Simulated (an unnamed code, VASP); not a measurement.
**Al30Si12AsO71 (amorphous 46SiO2-54Al2O3 (mol %)) in two plane-wave programs**

One calculation is typed for both programs; each brings its own data sets. How far apart do they land? Of the first pair: The structure shown is the start of the unnamed-code relaxation below; VASP solves that cell, so the two are compared at the walk's first step.

Method: plane waves, with VASP 6.6.1 beside it; PBE, in the unnamed code.

## Step 1: Starting point

The cell holds 114 atoms: 1 As, 12 Si, 30 Al and 71 O. Cell: a = 11.246 Å, b = 11.246 Å, c = 11.246 Å, α = 90.0°, β = 90.0°, γ = 90.0°. It derives from Al30Si13O71 (amorphous 46SiO2-54Al2O3 (mol %)). As first built, before any earlier steps moved the atoms or strained the cell (in the runner's words): 114 atoms (13 Si, 30 Al, 71 O) placed at random at 2.7 g/cm^3, melted at 5000 K for 10 ps at fixed volume with the Morse and Coulomb pair potential with partial charges (Pedone, Malavasi, Menziani, Cormack and Segre, J. Phys. Chem. B 110, 11780 (2006)). Quenched from 5000 K to 300 K at 50 K/ps and fixed volume, held 5 ps, then minimised at fixed cell. Nearest the centre at fractional (0.059, 0.678, 0.032): As1 at 0.00 Å, O109 at 1.59 Å, O112 at 1.62 Å, O99 at 1.67 Å, O85 at 1.69 Å, Al21 at 2.55 Å, Si10 at 2.97 Å, Al27 at 3.16 Å.

## Step 2: unnamed code: relaxation, PBE

The unnamed code runs on its default PAW (the set named soft_2) files.

The two programs are compared at the cell with which this relaxation starts, whose forces are those of its first step.

The input, input.yaml:

```yaml
crystal:
  lattice:
    - [11.2458, 0.0, 0.0]
    - [0.0, 11.2458, 0.0]
    - [0.0, 0.0, 11.2458]
  atoms:
    - { symbol: As, position: [0.059, 0.67757, 0.03194], spin: 0.6 }
    - { symbol: Si, position: [0.99951, 0.38747, 0.4347] }
[... 4 atom lines left out ...]
    - { symbol: Si, position: [0.81555, 0.00066, 0.21053] }
[... 2 atom lines left out ...]
    - { symbol: Si, position: [0.27804, 0.64299, 0.17483] }
[... 1 atom line left out ...]
    - { symbol: Si, position: [0.70409, 0.50335, 0.17144] }
    - { symbol: Si, position: [0.69609, 0.70233, 0.84004] }
    - { symbol: Al, position: [0.35847, 0.83402, 0.7865] }
    - { symbol: Al, position: [0.24282, 0.38648, 0.31675] }
[... 2 atom lines left out ...]
    - { symbol: Al, position: [0.18848, 0.65002, 0.66559] }
[... 2 atom lines left out ...]
    - { symbol: Al, position: [0.84685, 0.61087, 0.98813] }
    - { symbol: Al, position: [0.21893, 0.90681, 0.30617] }
[... 1 atom line left out ...]
    - { symbol: Al, position: [0.32768, 0.0174, 0.96396] }
[... 2 atom lines left out ...]
    - { symbol: Al, position: [0.05233, 0.95764, 0.0543] }
[... 2 atom lines left out ...]
    - { symbol: Al, position: [0.94772, 0.81372, 0.67882] }
[... 3 atom lines left out ...]
    - { symbol: Al, position: [0.09517, 0.37133, 0.70182] }
[... 3 atom lines left out ...]
    - { symbol: Al, position: [0.82537, 0.91719, 0.9298] }
    - { symbol: Al, position: [0.93981, 0.55009, 0.76534] }
    - { symbol: Al, position: [0.93845, 0.89637, 0.41406] }
    - { symbol: Al, position: [0.86706, 0.70685, 0.2554] }
[... 6 atom lines left out ...]
    - { symbol: O, position: [0.09991, 0.53428, 0.71491] }
[... 3 atom lines left out ...]
    - { symbol: O, position: [0.10801, 0.28601, 0.85336] }
    - { symbol: O, position: [0.78589, 0.58494, 0.83002] }
    - { symbol: O, position: [0.09728, 0.43423, 0.34049] }
[... 4 atom lines left out ...]
    - { symbol: O, position: [0.86345, 0.86225, 0.26438] }
[... 1 atom line left out ...]
    - { symbol: O, position: [0.24782, 0.76065, 0.24721] }
[... 1 atom line left out ...]
    - { symbol: O, position: [0.92261, 0.7164, 0.41021] }
[... 2 atom lines left out ...]
    - { symbol: O, position: [0.79088, 0.48857, 0.05755] }
    - { symbol: O, position: [0.29887, 0.87563, 0.92051] }
[... 3 atom lines left out ...]
    - { symbol: O, position: [0.748, 0.61376, 0.25466] }
[... 1 atom line left out ...]
    - { symbol: O, position: [0.30545, 0.53875, 0.28735] }
[... 2 atom lines left out ...]
    - { symbol: O, position: [0.14881, 0.97529, 0.17594] }
[... 2 atom lines left out ...]
    - { symbol: O, position: [0.32574, 0.6777, 0.74779] }
[... 1 atom line left out ...]
    - { symbol: O, position: [0.3825, 0.65198, 0.07464] }
[... 2 atom lines left out ...]
    - { symbol: O, position: [0.09771, 0.89277, 0.41673] }
    - { symbol: O, position: [0.9933, 0.60716, 0.91663], spin: 0.6 }
[... 1 atom line left out ...]
    - { symbol: O, position: [0.89041, 0.97192, 0.07519] }
[... 2 atom lines left out ...]
    - { symbol: O, position: [0.07349, 0.07964, 0.96173] }
[... 3 atom lines left out ...]
    - { symbol: O, position: [0.93371, 0.39597, 0.73925] }
    - { symbol: O, position: [0.94208, 0.27425, 0.02886] }
[... 3 atom lines left out ...]
    - { symbol: O, position: [0.94122, 0.66671, 0.12138], spin: 0.6 }
    - { symbol: O, position: [0.09966, 0.7817, 0.65953] }
[... 4 atom lines left out ...]
    - { symbol: O, position: [0.90159, 0.65974, 0.64266] }
[... 3 atom lines left out ...]
    - { symbol: O, position: [0.0727, 0.81433, 0.99901], spin: 0.6 }
    - { symbol: O, position: [0.917, 0.91524, 0.79754] }
    - { symbol: O, position: [0.78036, 0.76104, 0.95398] }
    - { symbol: O, position: [0.16473, 0.60029, 0.0919], spin: 0.6 }
[... 1 atom line left out ...]
    - { symbol: O, position: [0.28347, 0.10518, 0.82579] }
magnetization:
  spin_polarized: true
kpoints:
  mp_grid: { grid: [1, 1, 1] }
hamiltonian:
  xc: pbe
scf:
  occupations: { method: fermi_dirac, width: 0.025 }
  lower_state_search: "off"
output:
  forces: true
  eigenvalues: true
relax:
  f_tol: 0.05
  max_steps: 90
```

On the command line:

```bash
dft run input.yaml --threads 4 --pin off --max-ram 8192MiB --backend cpu --events-out ev --progress --plain --runs-dir out
```

Numbers of over 12 decimals in the logs are rounded to 6 here.

Log:

```text
Engine: dft, x86_64-unknown-linux-gnu
Pseudopotentials: kind: paw
Pseudopotential: As, paw, valence charge 15, recommended cutoff 420 eV (normal), As.paw
Pseudopotential: Si, paw, valence charge 4, recommended cutoff 420 eV (normal), Si.paw
Pseudopotential: Al, paw, valence charge 3, recommended cutoff 420 eV (normal), Al.paw
Pseudopotential: O, paw, valence charge 6, recommended cutoff 420 eV (normal), O.paw
Functional definition: PBE
  parameter kappa = 0.804
  parameter beta = 0.066725
  exchange = pbe_x(kappa = kappa, mu = beta*pi^2/3)
  correlation = pbe_c(beta = beta)
Crystal: 114 atoms, lattice volume = 1422.234 Å³
Basis set: ecut = 420 eV, 27825 PW (Γ), exchange–correlation on 160×160×160 points (8 copies of the dense FFT grid, shifted against one another)
Bands: 405, of which v1, the nominal top of the filled ones, is band 290 counted from 1 (289 counted from 0)
Symmetry: 1 space group operations
Space group: P1 (ITA 1), of the structure as read, at distance tolerance 1.1e-4 Å
Magnetic group: BNS 1.1 (UNI 1), of the structure as read, at distance tolerance 1.1e-4 Å
k-points: 1
Non-local potential: As, projectors of the file, l = 0: 2, l = 1: 2, l = 2: 3, l = 3: 1
Non-local potential: Si, projectors of the file, l = 0: 2, l = 1: 2, l = 2: 2
Non-local potential: Al, projectors of the file, l = 0: 2, l = 1: 2, l = 2: 1
Non-local potential: O, projectors of the file, l = 0: 2, l = 1: 2, l = 2: 1
PAW form: soft (Blöchl's): semilocal exchange-correlation on the pseudo side does not see the compensation charge
PAW one-centre angular grid: As, 590 points (default); XC on 64 Gauss nodes
PAW one-centre angular grid: Si, 110 points (default); XC on 64 Gauss nodes
PAW one-centre angular grid: Al, 110 points (default); XC on 64 Gauss nodes
PAW one-centre angular grid: O, 110 points (default); XC on 64 Gauss nodes
Initial density: superposition of atomic densities (chi_scale 0.1, normalization cell, long waves kept (reshape's long-wave potential 0.28 eV rms))
Starting moments: Σ|m| = 3 μB on 5 of 114 sites
Initial wavefunctions: pseudopotential atomic-orbital guess
Functional: x = pbe(κ = 0.804, μ = 0.219515), c = pbe(β = 0.066725)
SCF iter   1: F=—  HF=-69092.112356 eV  |F-HF|=—  |Δ(HF+E_count)|=         —  Δρ=6.40e-2 (↑6.04e-2 ↓6.40e-2)  dr2=2.22e2  dr2_m=1.20e0  M=0.998 μB ∫|m|=1.103 μB  β_m=0.30  ethr=3.10e-3  ⟨swp⟩=6.0  Hψ=3614  notcnv=0  defer=59
preconditioner: auto → Resta (q_TF=auto, 2.349 Å⁻¹)  ε∞=2.9  [insulator: Δε(μ)=0.358 eV  Ē_g=16.784 eV  σ=0.025 eV  W_gap=1.00  n_scr=304 (ndim 8)  ℏωp=23.4 eV  f_vac=0.048  D(μ)=0.06/eV (n_scr^D=0)  ε∞_Penn≈2.9]
spin=Collinear: Resta preconditioning applied to the charge; magnetization (m = ρ↑ − ρ↓) channel mixes plain (no charge-response kernel on spin).
SCF iter   2: F=—  HF=-69040.241932 eV  |F-HF|=—  |Δ(HF+E_count)|=    5.19e1  Δρ=2.96e-2 (↑2.69e-2 ↓2.96e-2)  dr2=4.81e1  dr2_m=6.92e-1  M=0.967 μB ∫|m|=1.058 μB  β_m=0.30  ethr=3.10e-3  ⟨swp⟩=3.0  Hψ=1799  notcnv=0  defer=222
SCF iter   3: F=—  HF=-69029.379436 eV  |F-HF|=—  |Δ(HF+E_count)|=    1.09e1  Δρ=1.70e-2 (↑1.64e-2 ↓1.70e-2)  dr2=7.59e0  dr2_m=3.89e-1  M=0.925 μB ∫|m|=0.999 μB  β_m=0.30  ethr=3.10e-3  ⟨swp⟩=2.5  Hψ=1413  notcnv=0  defer=221
SCF iter   4: F=—  HF=-69028.614113 eV  |F-HF|=—  |Δ(HF+E_count)|=   7.65e-1  Δρ=4.59e-3 (↑4.33e-3 ↓4.59e-3)  dr2=3.45e-1  dr2_m=1.90e-1  M=0.946 μB ∫|m|=1.011 μB  β_m=0.30  ethr=1.31e-3  ⟨swp⟩=4.5  Hψ=1109  notcnv=0  defer=221
SCF iter   5: F=—  HF=-69028.722104 eV  |F-HF|=—  |Δ(HF+E_count)|=   1.08e-1  Δρ=3.28e-3 (↑3.28e-3 ↓3.08e-3)  dr2=9.68e-2  dr2_m=1.03e-1  M=0.940 μB ∫|m|=1.001 μB  β_m=0.30  ethr=5.95e-5  ⟨swp⟩=3.0  Hψ=1515  notcnv=0  defer=221
SCF iter   6: F=—  HF=-69028.801902 eV  |F-HF|=—  |Δ(HF+E_count)|=   7.98e-2  Δρ=2.27e-3 (↑2.27e-3 ↓2.18e-3)  dr2=2.83e-2  dr2_m=5.60e-2  M=0.935 μB ∫|m|=0.994 μB  β_m=0.30  ethr=1.67e-5  ⟨swp⟩=2.5  Hψ=1178  notcnv=0  defer=221
SCF iter   7: F=—  HF=-69028.844467 eV  |F-HF|=—  |Δ(HF+E_count)|=   4.26e-2  Δρ=1.55e-3 (↑1.53e-3 ↓1.55e-3)  dr2=3.00e-3  dr2_m=3.02e-2  M=0.932 μB ∫|m|=0.989 μB  β_m=0.30  ethr=4.88e-6  ⟨swp⟩=2.5  Hψ=1097  notcnv=0  defer=221
Mixer restart at iter 7: flushing history
spin-set hold released at iteration 7 (site moments contracting): the magnetisation degrees of freedom join the quasi-Newton model from the next iteration; the mixer history was flushed
SCF iter   8: F=—  HF=-69028.850843 eV  |F-HF|=—  |Δ(HF+E_count)|=   6.38e-3  Δρ=1.14e-3 (↑1.14e-3 ↓1.14e-3)  dr2=1.77e-3  dr2_m=1.66e-2  M=0.932 μB ∫|m|=0.988 μB  β_m=0.65  ethr=5.18e-7  ⟨swp⟩=2.0  Hψ=1107  notcnv=0  defer=221
SCF iter   9: F=—  HF=-69028.859894 eV  |F-HF|=—  |Δ(HF+E_count)|=   9.05e-3  Δρ=1.10e-4 (↑8.39e-5 ↓1.10e-4)  dr2=2.62e-4  dr2_m=8.27e-5  M=0.934 μB ∫|m|=0.996 μB  β_m=0.72  ethr=3.06e-7  ⟨swp⟩=3.0  Hψ=1505  notcnv=0  defer=221
[...]
- { symbol: Si, position: [0.545062, 0.921938, 0.138297] }
    - { symbol: Si, position: [0.859187, 0.625465, 0.499572] }
    - { symbol: Si, position: [0.281640, 0.632690, 0.180065] }
    - { symbol: Si, position: [0.195947, 0.128328, 0.198085] }
    - { symbol: Si, position: [0.711054, 0.505789, 0.168785] }
    - { symbol: Si, position: [0.696870, 0.701759, 0.841206] }
    - { symbol: Al, position: [0.356993, 0.833479, 0.787237] }
    - { symbol: Al, position: [0.242418, 0.384272, 0.318128] }
    - { symbol: Al, position: [0.359229, 0.344555, 0.589182] }
    - { symbol: Al, position: [0.834618, 0.173144, 0.437726] }
    - { symbol: Al, position: [0.189544, 0.649267, 0.664724] }
    - { symbol: Al, position: [0.926361, 0.245457, 0.183895] }
    - { symbol: Al, position: [0.582998, 0.152359, 0.532359] }
    - { symbol: Al, position: [0.855077, 0.614405, 0.986543] }
    - { symbol: Al, position: [0.221469, 0.902124, 0.303611] }
    - { symbol: Al, position: [0.330983, 0.144565, 0.441500] }
    - { symbol: Al, position: [0.326083, 0.015529, 0.964846] }
    - { symbol: Al, position: [0.565041, 0.036355, 0.878478] }
    - { symbol: Al, position: [0.837111, 0.273741, 0.715000] }
    - { symbol: Al, position: [0.044842, 0.972583, 0.058960] }
    - { symbol: Al, position: [0.386141, 0.250759, 0.103697] }
    - { symbol: Al, position: [0.198931, 0.842126, 0.534887] }
    - { symbol: Al, position: [0.948192, 0.815196, 0.675457] }
    - { symbol: Al, position: [0.652586, 0.240244, 0.251589] }
    - { symbol: Al, position: [0.348304, 0.602990, 0.440294] }
    - { symbol: Al, position: [0.934286, 0.049569, 0.687845] }
    - { symbol: Al, position: [0.094016, 0.371447, 0.700945] }
    - { symbol: Al, position: [0.467233, 0.920894, 0.407737] }
    - { symbol: Al, position: [0.435112, 0.561083, 0.703760] }
    - { symbol: Al, position: [0.268951, 0.271707, 0.852767] }
    - { symbol: Al, position: [0.830137, 0.915826, 0.930111] }
    - { symbol: Al, position: [0.937938, 0.551254, 0.758272] }
    - { symbol: Al, position: [0.940114, 0.897478, 0.411354] }
    - { symbol: Al, position: [0.877740, 0.709339, 0.250109] }
    - { symbol: Al, position: [0.613029, 0.906176, 0.666279] }
    - { symbol: Al, position: [0.551312, 0.298790, 0.755949] }
    - { symbol: O, position: [0.696260, 0.317854, 0.717118] }
    - { symbol: O, position: [0.497296, 0.914799, 0.777866] }
    - { symbol: O, position: [0.545364, 0.650217, 0.644110] }
    - { symbol: O, position: [0.901239, 0.490939, 0.472969] }
    - { symbol: O, position: [0.099203, 0.533743, 0.709631] }
    - { symbol: O, position: [0.517957, 0.177760, 0.847601] }
    - { symbol: O, position: [0.486758, 0.995213, 0.019954] }
    - { symbol: O, position: [0.868768, 0.038994, 0.358366] }
    - { symbol: O, position: [0.105495, 0.291477, 0.853817] }
    - { symbol: O, position: [0.787707, 0.585915, 0.827976] }
    - { symbol: O, position: [0.097723, 0.433572, 0.340809] }
    - { symbol: O, position: [0.494100, 0.262946, 0.602154] }
    - { symbol: O, position: [0.488574, 0.661289, 0.409820] }
    - { symbol: O, position: [0.284943, 0.130967, 0.586989] }
    - { symbol: O, position: [0.870556, 0.169222, 0.592009] }
    - { symbol: O, position: [0.869215, 0.864708, 0.260184] }
    - { symbol: O, position: [0.789968, 0.159506, 0.196336] }
    - { symbol: O, position: [0.247415, 0.755170, 0.243564] }
    - { symbol: O, position: [0.466140, 0.428608, 0.769664] }
    - { symbol: O, position: [0.926618, 0.717015, 0.406857] }
    - { symbol: O, position: [0.718079, 0.650085, 0.489776] }
    - { symbol: O, position: [0.515182, 0.228338, 0.184407] }
    - { symbol: O, position: [0.795914, 0.492232, 0.053720] }
    - { symbol: O, position: [0.294035, 0.873427, 0.921243] }
[...]
- { symbol: O, position: [0.089486, 0.055219, 0.683357] }
    - { symbol: O, position: [0.567267, 0.663521, 0.903730] }
    - { symbol: O, position: [0.036629, 0.836821, 0.979262] }
    - { symbol: O, position: [0.912376, 0.918475, 0.791034] }
    - { symbol: O, position: [0.781666, 0.760699, 0.954414] }
    - { symbol: O, position: [0.166727, 0.572370, 0.110193] }
    - { symbol: O, position: [0.679694, 0.201128, 0.411944] }
    - { symbol: O, position: [0.282757, 0.104958, 0.826841] }
```

Wall time 14 min (4 threads of Intel Xeon at 2.50GHz (Skylake/Cascade Lake), shared host); peak memory 3.2 GiB.

[end of part 1 of 2]

[Lines on the potential files, build, host, timing and source positions are cut from VASP's logs without a mark.]

[Logs are printed without paths, hosts, clocks, repeated set-up lines and the standing remarks that a program may print on its own settings, such as how far it seeks lower states.]

[Hosts, paths, dates, database ids (printed as entryN), source tags and the programs' standing remarks are cut or masked in the printed files.]

[VASP runs that did not converge can be left out without a line of their own.]
